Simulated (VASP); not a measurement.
Here is a VASP 6.6.1 calculation.

File INCAR:

```
PREC     = Accurate       # precision mode
ENCUT    = 520            # plane-wave cutoff, eV
EDIFF    = 1E-7           # SCF threshold, eV
ISMEAR   = 0              # smearing method
SIGMA    = 0.1            # smearing width, eV
LREAL    = F              # projectors in reciprocal space
LASPH    = T              # aspherical terms in the spheres
NELM     = 100            # most SCF steps
ALGO     = Fast           # electronic algorithm
ISIF     = 2              # what is computed and relaxed
LWAVE    = F              # write WAVECAR
LCHARG   = F              # write CHGCAR
GGA      = PE             # functional
NBANDS   = 30             # bands
```

File KPOINTS:

```
Automatic mesh
0
Gamma
  4 4 4
```

The input POSCAR:

```
AgAu3
1.0
    4.1216316200      0.0000000000      0.0000000000
    0.0000000000      4.1216316200      0.0000000000
    0.0000000000      0.0000000000      4.1216316200
Ag Au
1 3
Direct
    0.5000000000      0.5000000000      0.5000000000
    0.5000000000      0.0000000000      0.0000000000
    0.0000000000      0.5000000000      0.0000000000
    0.0000000000      0.0000000000      0.5000000000
```

Potentials or basis: VASP PAW PBE potentials, release 64 (Ag, Au).

Launch:

```bash
$ cat potpaw_PBE.64/Ag/POTCAR potpaw_PBE.64/Au/POTCAR > POTCAR
$ mpirun -np 1 vasp_std > vasp.out
```

Q: Estimate the pressure.

A: 2.3 GPa.

Q: Estimate the band gap on the k mesh.

A: None (metal or under the smearing width).

Caveat: the k mesh is coarse (spacing up to 0.38 Å⁻¹), so the values aren't converged. The run has no spin-orbit coupling, so splittings on Au are missing.

The PBE single point behind this (4 atoms in its input) took 10 s on one MPI rank of Intel Xeon 6975P-C (Granite Rapids). The host was shared, so the time is rough.
